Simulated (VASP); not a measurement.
# ZnAg (Fm-3m) in VASP: single point with PBEsol

Aim: the single point of ZnAg with PBEsol.

Program: VASP 6.6.1. These are calculated values, not measurements. Logs are shortened: lines on timing, memory, paths and dates and some standing lists are left out, and cuts for length are marked.

## 1. The cell of the first run

It takes space group Fm-3m (No. 225, cubic). Conventional cell: a = 5.010 Å, b = 5.010 Å, c = 5.010 Å, α = 90.00°, β = 90.00°, γ = 90.00°. Zn (site symmetry m-3m) has 6 Ag at 2.50 Å within 3.3 Å. Ag (site symmetry m-3m) has 6 Zn at 2.50 Å within 3.3 Å.

## 2. Single point, PBEsol

File INCAR:

```
SYSTEM = ZnAg
PREC = Accurate
ENCUT = 520
EDIFF = 1E-6
ISMEAR = 0
SIGMA = 0.15
LREAL = .False.
LASPH = .True.
NELM = 60
ALGO = Normal
ISIF = 2
LWAVE = .False.
LCHARG = .False.
GGA = PS
NBANDS = 18
```

File KPOINTS:

```
Automatic mesh
0
Gamma
  16 16 16
  0 0 0
```

File POSCAR:

```
ZnAg
1.0
    3.3398918133      0.8349729533      0.8349729533
    0.8349729533      3.3398918133      0.8349729533
    0.8349729533      0.8349729533      3.3398918133
Zn Ag
1 1
Direct
    0.5000000000      0.5000000000      0.5000000000
    0.0000000000      0.0000000000      0.0000000000
```

Potentials or basis: VASP PAW PBE potentials, release 64 (Zn, Ag).

On the command line:

```bash
$ cat potpaw_PBE.64/Zn/POTCAR potpaw_PBE.64/Ag/POTCAR > POTCAR
$ mpirun -np 1 vasp_std > vasp.out
```

OUTCAR:

```text
SYSTEM = ZnAg
   PREC = Accurate
   ENCUT = 520
   EDIFF = 1E-6
   ISMEAR = 0
   LREAL = .False.
   LASPH = .True.
   NELM = 60
   ISIF = 2
   GGA = PS

 ion  position               nearest neighbor table
   1  0.500  0.500  0.500-   2 2.50   2 2.50   2 2.50   2 2.50   2 2.50   2 2.50
   2  0.000  0.000  0.000-   1 2.50   1 2.50   1 2.50   1 2.50   1 2.50   1 2.50

  LATTYP: Found a face centered cubic cell.
 ALAT       =     5.0098377199

  Lattice vectors:

 A1 = (   3.3398918133,   0.8349729533,   0.8349729533)
 A2 = (   0.8349729533,   3.3398918133,   0.8349729533)
 A3 = (   0.8349729533,   0.8349729533,   3.3398918133)

Analysis of symmetry for initial positions (statically):
=====================================================================
 Subroutine PRICEL returns:
 Original cell was already a primitive cell.

 Routine SETGRP: Setting up the symmetry group for a
 face centered cubic supercell.

 Subroutine GETGRP returns: Found 48 space group operations
 (whereof 48 operations were pure point group operations)
 out of a pool of 48 trial point group operations.

The static configuration has the point symmetry O_h .

Analysis of symmetry for dynamics (positions and initial velocities):
=====================================================================
 Subroutine PRICEL returns:
 Original cell was already a primitive cell.

 Routine SETGRP: Setting up the symmetry group for a
 face centered cubic supercell.

 Subroutine GETGRP returns: Found 48 space group operations
 (whereof 48 operations were pure point group operations)
 out of a pool of 48 trial point group operations.

The dynamic configuration has the point symmetry O_h .

 Subroutine INISYM returns: Found 48 space group operations
 (whereof 48 operations are pure point group operations),
 and found     1 'primitive' translations

----------------------------------------------------------------------------------------

                                     Primitive cell

  volume of cell :      31.4348

  direct lattice vectors                    reciprocal lattice vectors
     3.339891813  0.834972953  0.834972953     0.332678773 -0.066535755 -0.066535755
     0.834972953  3.339891813  0.834972953    -0.066535755  0.332678773 -0.066535755
     0.834972953  0.834972953  3.339891813    -0.066535755 -0.066535755  0.332678773

  length of vectors
     3.542490224  3.542490224  3.542490224     0.345729923  0.345729923  0.345729923

  position of ions in fractional coordinates (direct lattice)
     0.500000000  0.500000000  0.500000000
[... 77 lines left out ...]
   NELM   =     60;   NELMIN=  2; NELMDL= -5     # of ELM steps
   EDIFF  = 0.1E-05   stopping-criterion for ELM
   LREAL  =      F    real-space projection
   EDIFFG = 0.1E-04   stopping-criterion for IOM
   NSW    =      0    number of steps for IOM
   IBRION =     -1    ionic relax: 0-MD 1-quasi-New 2-CG
   NFREE  =      0    steps in history (QN), initial steepest desc. (CG)
   ISIF   =      2    stress and relaxation
   ISYM   =      2    0-nonsym 1-usesym 2-fastsym
   POTIM  = 0.5000    time-step for ionic-motion
   TEBEG  =    0.0;   TEEND  =   0.0 temperature during run
   PSTRESS=    0.0 pullay stress
   NELECT =      23.0000    total number of electrons
   NUPDOWN=      -1.0000    fix difference up-down
   EMIN   =  10.00;   EMAX   =-10.00  energy-range for DOS
   EFERMI =   0.00;   METHOD = LEGACY
   ISMEAR =     0;   SIGMA  =   0.15  broadening in eV -4-tet -1-fermi 0-gaus
   EFERMI_NEDOS =   21; number of points for ismear=-14 and -15
   IALGO  =     38    algorithm
   IMIX   =      4    mixing-type and parameters
     AMIX     =   0.40;   BMIX     =  1.00
     AMIX_MAG =   1.60;   BMIX_MAG =  1.00
  volume/ion in A,a.u.               =      15.72       106.07
  Fermi-wavevector in a.u.,A,eV,Ry     =   1.475187  2.787699 29.608687  2.176177
  Thomas-Fermi vector in A             =   2.589867
   LORBIT       =      0    0 simple, 1 ext, 2 COOP (PROOUT), +10 PAW based schemes
   GGA     = PS    functional components
   LHFCALC =     F    Hartree Fock is set to
   AEXX    =    0.0000 exact exchange contribution
   IVDW    =     0    specifies the selected vdW correction
   LEPSILON=     F    determine dielectric tensor
   LRPA    =     F    only Hartree local field effects (RPA)
 non-spin polarized calculation
 Gauss-broadening in eV      SIGMA  =   0.15
  energy-cutoff  :      520.00
  volume of cell :       31.43
 maximum number of plane-waves:       877
   NGX = 13   NGY = 13   NGZ = 13

 number of electron      23.0000009 magnetization

 Free energy of the ion-electron system (eV)
  ---------------------------------------------------
  ext. energy  EPLUGINS =         0.00000000
  ---------------------------------------------------
  free energy    TOTEN  =        -4.22280705 eV

  energy without entropy =       -4.21353174  energy(sigma->0) =       -4.21816940

 E-fermi :   6.3807     XC(G=0): -12.1619

 val. band max:        6.3695110630   @ k =   0.5000   0.4375   0.0000
 cond. band min:       6.4076415954   @ k =   0.4375   0.1875   0.0625
 fundamental gap:      0.0381305325
 Fermi energy:         6.3806954981

 k-point     1 :       0.0000    0.0000    0.0000
  band No.  band energies     occupation
      1      -3.2981      2.00000
      2      -2.1077      2.00000
      3      -2.1077      2.00000
      4      -1.7137      2.00000
      5      -1.7137      2.00000
      6      -1.7137      2.00000
[... 481 lines left out ...]
      5      -1.6802      2.00000
      6      -1.6512      2.00000
[... 10 lines left out ...]
     17      20.0757      0.00000
     18      20.2169      0.00000

 [... further k-points ...]

------------------------ aborting loop because EDIFF is reached ----------------------------------------

  FORCE on cell =-STRESS in cart. coord.  units (eV):
  Direction    XX          YY          ZZ          XY          YZ          ZX
  --------------------------------------------------------------------------------------
  -------------------------------------------------------------------------------------
  Total        2.3419369      2.3419369      2.3419369     -0.0000000     -0.0000000     -0.0000000
  in kB      119.3643928    119.3643928    119.3643928     -0.0000000     -0.0000000     -0.0000000
  external PRESSURE =     119.3643928 kB  Pullay stress =       0.0000000 kB

 VOLUME and BASIS-vectors are now :
 -----------------------------------------------------------------------------
  energy-cutoff  :      520.00
  volume of cell :       31.43
      direct lattice vectors                 reciprocal lattice vectors
     3.339891813  0.834972953  0.834972953     0.332678773 -0.066535755 -0.066535755
     0.834972953  3.339891813  0.834972953    -0.066535755  0.332678773 -0.066535755
     0.834972953  0.834972953  3.339891813    -0.066535755 -0.066535755  0.332678773

 POSITION                                       TOTAL-FORCE (eV/Angst)
 -----------------------------------------------------------------------------------
      2.50492      2.50492      2.50492         0.000000     -0.000000      0.000000
      0.00000      0.00000      0.00000        -0.000000      0.000000     -0.000000
 -----------------------------------------------------------------------------------
    total drift:                                0.000000      0.000000      0.000000

  FREE ENERGIE OF THE ION-ELECTRON SYSTEM (eV)
  ---------------------------------------------------
  free  energy   TOTEN  =        -4.2228070508 eV

  energy  without entropy=       -4.2135317440  energy(sigma->0) =       -4.21816940
```

OSZICAR:

```text
N       E                     dE             d eps       ncg     rms          rms(c)
DAV:   1     0.125836041794E+03    0.12584E+03   -0.11420E+04  5412   0.164E+03
DAV:   2    -0.115447743476E+00   -0.12595E+03   -0.12067E+03  5246   0.307E+02
DAV:   3    -0.485024033287E+01   -0.47348E+01   -0.47058E+01  5772   0.664E+01
DAV:   4    -0.488815951014E+01   -0.37919E-01   -0.37907E-01  5784   0.537E+00
DAV:   5    -0.488855196966E+01   -0.39246E-03   -0.39245E-03  5640   0.561E-01    0.742E+00
DAV:   6    -0.425879939361E+01    0.62975E+00   -0.22045E+00  5546   0.187E+01    0.454E+00
DAV:   7    -0.423533003700E+01    0.23469E-01   -0.39848E-02  5852   0.421E+00    0.255E+00
DAV:   8    -0.422292618729E+01    0.12404E-01   -0.72137E-03  5594   0.912E-01    0.141E-01
DAV:   9    -0.422280031535E+01    0.12587E-03   -0.16625E-04  6896   0.329E-01    0.286E-02
DAV:  10    -0.422280832586E+01   -0.80105E-05   -0.39675E-05  5576   0.730E-02    0.103E-02
DAV:  11    -0.422280719183E+01    0.11340E-05   -0.61922E-06  5534   0.406E-02    0.265E-03
DAV:  12    -0.422280705078E+01    0.14105E-06   -0.23082E-07  2790   0.695E-03
   1 F= -.42228071E+01 E0= -.42181694E+01  d E =-.927531E-02
```

Wall time 71 s (1 thread of Intel Xeon Platinum 8259CL at 2.50GHz (Skylake/Cascade Lake), shared host); peak memory 0.22 GiB.

Results:

* Free energy: -4.2228 eV
* Pressure: 11.9 GPa
* Band gap on the k mesh: zero (an odd number of electrons rules out a gap without spin polarisation)

Caveat: the cell stands under pressure; the PAW data sets were made with another functional, which shifts forces and pressure a little.
